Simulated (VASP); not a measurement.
# Mo3Pt (Pm-3m) in VASP: settings compared

Aim: see how the results for Mo3Pt move with the level of theory and the settings. Levels: PBEsol+D3(BJ), LDA. Tasks: single point.

All numbers are computed with VASP 6.6.1; they aren't measurements. Logs are shortened: lines on timing, memory, paths and dates and some standing lists are left out, and cuts for length are marked.

## 1. The cell of the first run

It takes space group Pm-3m (No. 221, cubic). The conventional cell has a = 3.890 Å, b = 3.890 Å, c = 3.890 Å, α = 90.00°, β = 90.00°, γ = 90.00°. Mo (site symmetry 4/mmm) has 8 Mo at 2.75 Å and 4 Pt at 2.75 Å within 3.6 Å. Pt (site symmetry m-3m) has 12 Mo at 2.75 Å within 3.6 Å.

## 2. Single point, PBEsol+D3(BJ)

Contents of INCAR:

```
  PREC = Accurate
  ENCUT = 520
  EDIFF = 1E-6
  ISMEAR = 0
  SIGMA = 0.1
  LREAL = F
  LASPH = T
  NELM = 60
  ALGO = Normal
  ISIF = 2
  LWAVE = F
  LCHARG = T
  GGA = PS
  IVDW = 12
  LELF = T
  LVHAR = T
  NBANDS = 34
```

Contents of KPOINTS:

```
regular mesh
0
Gamma
  7 7 7
```

Contents of POSCAR:

```
Mo3Pt
1.0
    3.8896976194      0.0000000000      0.0000000000
    0.0000000000      3.8896976194      0.0000000000
    0.0000000000      0.0000000000      3.8896976194
Mo Pt
3 1
Direct
    0.0000000000      0.5000000000      0.5000000000
    0.5000000000      0.0000000000      0.5000000000
    0.5000000000      0.5000000000      0.0000000000
    0.0000000000      0.0000000000      0.0000000000
```

Potentials or basis: VASP PAW PBE potentials, release 64 (Mo_sv, Pt).

Launch:

```bash
$ cat potpaw_PBE.64/Mo_sv/POTCAR potpaw_PBE.64/Pt/POTCAR > POTCAR
$ mpirun -np 1 vasp_std > vasp.out
```

OUTCAR:

```text
PREC = Accurate
   ENCUT = 520
   EDIFF = 1E-6
   ISMEAR = 0
   LREAL = F
   LASPH = T
   NELM = 60
   ISIF = 2
   GGA = PS
   IVDW = 12
 IVDW          = 12

 ion  position               nearest neighbor table
   1  0.000  0.500  0.500-   2 2.75   3 2.75   4 2.75   3 2.75   4 2.75   2 2.75   4 2.75   4 2.75
                             2 2.75   3 2.75   3 2.75   2 2.75
   2  0.500  0.000  0.500-   1 2.75   3 2.75   4 2.75   3 2.75   4 2.75   1 2.75   3 2.75   3 2.75
                             1 2.75   4 2.75   4 2.75   1 2.75
   3  0.500  0.500  0.000-   1 2.75   2 2.75   4 2.75   1 2.75   2 2.75   2 2.75   4 2.75   2 2.75
                             1 2.75   4 2.75   1 2.75   4 2.75
   4  0.000  0.000  0.000-   1 2.75   2 2.75   3 2.75   1 2.75   2 2.75   1 2.75   3 2.75   1 2.75
                             2 2.75   3 2.75   2 2.75   3 2.75

  LATTYP: Found a simple cubic cell.
 ALAT       =     3.8896976194

  Lattice vectors:

 A1 = (   3.8896976194,   0.0000000000,   0.0000000000)
 A2 = (   0.0000000000,   3.8896976194,   0.0000000000)
 A3 = (   0.0000000000,   0.0000000000,   3.8896976194)

Analysis of symmetry for initial positions (statically):
=====================================================================
 Subroutine PRICEL returns:
 Original cell was already a primitive cell.

 Routine SETGRP: Setting up the symmetry group for a
 simple cubic supercell.

 Subroutine GETGRP returns: Found 48 space group operations
 (whereof 48 operations were pure point group operations)
 out of a pool of 48 trial point group operations.

The static configuration has the point symmetry O_h .

Analysis of symmetry for dynamics (positions and initial velocities):
=====================================================================
 Subroutine PRICEL returns:
 Original cell was already a primitive cell.

 Routine SETGRP: Setting up the symmetry group for a
 simple cubic supercell.

 Subroutine GETGRP returns: Found 48 space group operations
 (whereof 48 operations were pure point group operations)
 out of a pool of 48 trial point group operations.

The dynamic configuration has the point symmetry O_h .

 Subroutine INISYM returns: Found 48 space group operations
 (whereof 48 operations are pure point group operations),
 and found     1 'primitive' translations

----------------------------------------------------------------------------------------

                                     Primitive cell

  volume of cell :      58.8501

  direct lattice vectors                    reciprocal lattice vectors
     3.889697619  0.000000000  0.000000000     0.257089393  0.000000000  0.000000000
     0.000000000  3.889697619  0.000000000     0.000000000  0.257089393  0.000000000
     0.000000000  0.000000000  3.889697619     0.000000000  0.000000000  0.257089393

  length of vectors
     3.889697619  3.889697619  3.889697619     0.257089393  0.257089393  0.257089393

  position of ions in fractional coordinates (direct lattice)
     0.000000000  0.500000000  0.500000000
     0.500000000  0.000000000  0.500000000
     0.500000000  0.500000000  0.000000000
     0.000000000  0.000000000  0.000000000

  ion indices of the primitive-cell ions
   primitive index   ion index
                 1           1
                 2           2
                 3           3
                 4           4

----------------------------------------------------------------------------------------

 KPOINTS: regular mesh

Automatic generation of k-mesh.
 Grid dimensions read from file:
 generate k-points for:    7    7    7

 Generating k-lattice:

  Cartesian coordinates                     Fractional coordinates (reciprocal lattice)
     0.036727056  0.000000000  0.000000000     0.142857143  0.000000000  0.000000000
     0.000000000  0.036727056  0.000000000     0.000000000  0.142857143  0.000000000
     0.000000000  0.000000000  0.036727056     0.000000000  0.000000000  0.142857143

  Length of vectors
     0.036727056  0.036727056  0.036727056

  Shift w.r.t. Gamma in fractional coordinates (k-lattice)
     0.000000000  0.000000000  0.000000000

 Subroutine IBZKPT returns following result:
 ===========================================

 Found     20 irreducible k-points:

 Following reciprocal coordinates:
            Coordinates               Weight
  0.000000  0.000000  0.000000      1.000000
  0.142857  0.000000  0.000000      6.000000
  0.285714  0.000000  0.000000      6.000000
  0.428571  0.000000  0.000000      6.000000
  0.142857  0.142857  0.000000     12.000000
  0.285714  0.142857  0.000000     24.000000
[... 12 lines left out ...]
  0.428571  0.428571  0.285714     24.000000
  0.428571  0.428571  0.428571      8.000000
   k-points           NKPTS =     20   k-points in BZ     NKDIM =     20   number of bands    NBANDS=     34
   number of dos      NEDOS =    301   number of ions     NIONS =      4
   total plane-waves  NPLWV =  27000
   dimension x,y,z NGX =    30 NGY =   30 NGZ =   30
   dimension x,y,z NGXF=    60 NGYF=   60 NGZF=   60
   ions per type =               3   1
   NGX,Y,Z   is equivalent  to a cutoff of  12.82, 12.82, 12.82 a.u.
   NGXF,Y,Z  is equivalent  to a cutoff of  25.64, 25.64, 25.64 a.u.
 SYSTEM =  unknown system
   PREC   = accura    normal or accurate (medium, high low for compatibility)
   ISTART =      0    job   : 0-new  1-cont  2-samecut
   ICHARG =      2    charge: 1-file 2-atom 10-const
   ISPIN  =      1    spin polarized calculation?
   LNONCOLLINEAR =      F non collinear calculations
   LSORBIT =      F    spin-orbit coupling
   LASPH  =      T    aspherical Exc in radial PAW
   ENCUT  =  520.0 eV  38.22 Ry    6.18 a.u.   7.23  7.23  7.23*2*pi/ulx,y,z
   NELM   =     60;   NELMIN=  2; NELMDL= -5     # of ELM steps
   EDIFF  = 0.1E-05   stopping-criterion for ELM
   LREAL  =      F    real-space projection
   EDIFFG = 0.1E-04   stopping-criterion for IOM
   NSW    =      0    number of steps for IOM
   IBRION =     -1    ionic relax: 0-MD 1-quasi-New 2-CG
   NFREE  =      0    steps in history (QN), initial steepest desc. (CG)
   ISIF   =      2    stress and relaxation
   ISYM   =      2    0-nonsym 1-usesym 2-fastsym
   POTIM  = 0.5000    time-step for ionic-motion
   TEBEG  =    0.0;   TEEND  =   0.0 temperature during run
   PSTRESS=    0.0 pullay stress
   NELECT =      52.0000    total number of electrons
   NUPDOWN=      -1.0000    fix difference up-down
   EMIN   =  10.00;   EMAX   =-10.00  energy-range for DOS
   EFERMI =   0.00;   METHOD = LEGACY
   ISMEAR =     0;   SIGMA  =   0.10  broadening in eV -4-tet -1-fermi 0-gaus
   EFERMI_NEDOS =   21; number of points for ismear=-14 and -15
   IALGO  =     38    algorithm
   IMIX   =      4    mixing-type and parameters
     AMIX     =   0.40;   BMIX     =  1.00
     AMIX_MAG =   1.60;   BMIX_MAG =  1.00
  volume/ion in A,a.u.               =      14.71        99.29
  Fermi-wavevector in a.u.,A,eV,Ry     =   1.570942  2.968650 33.577250  2.467858
  Thomas-Fermi vector in A             =   2.672600
   LORBIT       =      0    0 simple, 1 ext, 2 COOP (PROOUT), +10 PAW based schemes
   GGA     = PS    functional components
   LHFCALC =     F    Hartree Fock is set to
   AEXX    =    0.0000 exact exchange contribution
   IVDW    =    12    specifies the selected vdW correction
   LEPSILON=     F    determine dielectric tensor
   LRPA    =     F    only Hartree local field effects (RPA)
 non-spin polarized calculation
 Gauss-broadening in eV      SIGMA  =   0.10
  energy-cutoff  :      520.00
  volume of cell :       58.85
 maximum number of plane-waves:      1595
 NGX is ok and might be reduce to    30
   NGX = 15   NGY = 15   NGZ = 15

 number of electron      51.9999986 magnetization

 Free energy of the ion-electron system (eV)
  ---------------------------------------------------
  ext. energy  EPLUGINS =         0.00000000
  ---------------------------------------------------
  free energy    TOTEN  =       -42.66294769 eV

  energy without entropy =      -42.63813569  energy(sigma->0) =      -42.65054169

 E-fermi :  12.7447     XC(G=0): -13.8483

 val. band max:       12.7400424024   @ k =   0.4286   0.0000   0.0000
 cond. band min:      12.7881046992   @ k =   0.4286   0.2857   0.2857
 fundamental gap:      0.0480622968
 Fermi energy:        12.7446970526

 k-point     1 :       0.0000    0.0000    0.0000
  band No.  band energies     occupation
      1     -47.9660      2.00000
      2     -47.6503      2.00000
      3     -47.6503      2.00000
      4     -22.5097      2.00000
      5     -22.5097      2.00000
      6     -22.5097      2.00000
[... 26 lines left out ...]
     33      17.0633      0.00000
     34      17.8384      0.00000

 k-point     2 :       0.1429    0.0000    0.0000
  band No.  band energies     occupation
      1     -47.9522      2.00000
      2     -47.6642      2.00000
      3     -47.6501      2.00000
      4     -22.4797      2.00000
      5     -22.4797      2.00000
      6     -22.4635      2.00000
[... 26 lines left out ...]
     33      16.6917      0.00000
     34      17.8399      0.00000

 k-point     3 :       0.2857    0.0000    0.0000
  band No.  band energies     occupation
      1     -47.9147      2.00000
      2     -47.7017      2.00000
      3     -47.6496      2.00000
      4     -22.4016      2.00000
      5     -22.4016      2.00000
      6     -22.3315      2.00000
[... 26 lines left out ...]
     33      16.1251      0.00000
     34      17.8433      0.00000
[... 556 lines left out ...]
 k-point    19 :       0.4286    0.4286    0.2857
  band No.  band energies     occupation
      1     -47.7774      2.00000
      2     -47.7486      2.00000
      3     -47.7357      2.00000
      4     -22.7033      2.00000
      5     -22.4344      2.00000
      6     -22.3339      2.00000
[... 26 lines left out ...]
     33      16.5953      0.00000
     34      17.0174      0.00000

 k-point    20 :       0.4286    0.4286    0.4286
  band No.  band energies     occupation
      1     -47.7640      2.00000
      2     -47.7483      2.00000
      3     -47.7483      2.00000
      4     -22.8112      2.00000
      5     -22.4321      2.00000
      6     -22.4243      2.00000
[... 26 lines left out ...]
     33      16.5260      0.00000
     34      17.1590      0.00000

------------------------ aborting loop because EDIFF is reached ----------------------------------------

 Edisp (eV)   -3.01441

 E8    (eV) :    -2.0891

  FORCE on cell =-STRESS in cart. coord.  units (eV):
  Direction    XX          YY          ZZ          XY          YZ          ZX
  --------------------------------------------------------------------------------------
  -------------------------------------------------------------------------------------
  Total       0.13414     0.13414     0.13414    -0.00000    -0.00000     0.00000
  in kB       3.65181     3.65181     3.65181    -0.00000    -0.00000     0.00000
  external pressure =        3.65 kB  Pullay stress =        0.00 kB

 VOLUME and BASIS-vectors are now :
 -----------------------------------------------------------------------------
  energy-cutoff  :      520.00
  volume of cell :       58.85
      direct lattice vectors                 reciprocal lattice vectors
     3.889697619  0.000000000  0.000000000     0.257089393  0.000000000  0.000000000
     0.000000000  3.889697619  0.000000000     0.000000000  0.257089393  0.000000000
     0.000000000  0.000000000  3.889697619     0.000000000  0.000000000  0.257089393

 POSITION                                       TOTAL-FORCE (eV/Angst)
 -----------------------------------------------------------------------------------
      0.00000      1.94485      1.94485         0.000000      0.000000      0.000000
      1.94485      0.00000      1.94485         0.000000      0.000000      0.000000
      1.94485      1.94485      0.00000         0.000000      0.000000      0.000000
      0.00000      0.00000      0.00000         0.000000      0.000000      0.000000
 -----------------------------------------------------------------------------------
    total drift:                                0.000000      0.000000     -0.000000

  FREE ENERGIE OF THE ION-ELECTRON SYSTEM (eV)
  ---------------------------------------------------
  free  energy   TOTEN  =       -45.6773563131 eV

  energy  without entropy=      -45.6525443143  energy(sigma->0) =      -45.66495031
```

Wall time 20 s (1 thread of AMD EPYC 9R45 (Zen 5), shared host); peak memory 0.17 GiB.

What came out:

| Property | Result |
| --- | --- |
| Free energy | -45.6774 eV |
| Pressure | 0.4 GPa |
| Band gap on the k mesh | zero (bands 26 and 27 overlap by 3.90 eV) |
| Dispersion energy per atom | -0.754 eV |

Caveat: the PAW data sets were made with another functional, which shifts forces and pressure a little; spin-orbit coupling is left out, which moves the levels of the heavy elements.

## 3. Single point, LDA

This run uses another cell than the first one, of 14.85 Å³/atom.

Contents of INCAR:

```
SYSTEM = Mo3Pt
PREC = Accurate ; ENCUT = 520
EDIFF = 1E-7 ; ISMEAR = 0
SIGMA = 0.1 ; LREAL = .False.
LASPH = .True. ; NELM = 100
ALGO = Normal ; ISIF = 2
LWAVE = .False. ; LCHARG = .True.
LELF = .True. ; LVHAR = .True.
NBANDS = 34
```

Contents of KPOINTS:

```
regular mesh
0
Gamma
  7 7 7
  0 0 0
```

Contents of POSCAR:

```
Mo3Pt
1.0
    3.9021961830      0.0000000000      0.0000000000
    0.0000000000      3.9021961830      0.0000000000
    0.0000000000      0.0000000000      3.9021961830
Mo Pt
3 1
Direct
    0.0000000000      0.5000000000      0.5000000000
    0.5000000000      0.0000000000      0.5000000000
    0.5000000000      0.5000000000      0.0000000000
    0.0000000000      0.0000000000      0.0000000000
```

Potentials or basis: VASP PAW LDA potentials, release 64 (Mo_sv, Pt).

Launch:

```bash
$ cat potpaw_LDA.64/Mo_sv/POTCAR potpaw_LDA.64/Pt/POTCAR > POTCAR
$ mpirun -np 1 vasp_std > vasp.out
```

Wall time 22 s (1 thread of AMD EPYC 9R45 (Zen 5), shared host); peak memory 0.14 GiB.

The run converged. Its results:

| Quantity | Value |
| --- | --- |
| Free energy | -44.3310 eV |
| Pressure | 1.1 GPa |
| Band gap on the k mesh | zero (bands 26 and 27 overlap by 3.82 eV) |

Levels at points of the mesh, in eV from the Fermi level:
| k point | band 24 | band 25 | band 26 | band 27 | band 28 | band 29 |
| --- | --- | --- | --- | --- | --- | --- |
| (0.00, 0.00, 0.00) | 0.33 | 3.03 | 3.03 | 3.03 | 3.32 | 3.32 |

Caveat: spin-orbit coupling is left out, which moves the levels of the heavy elements.
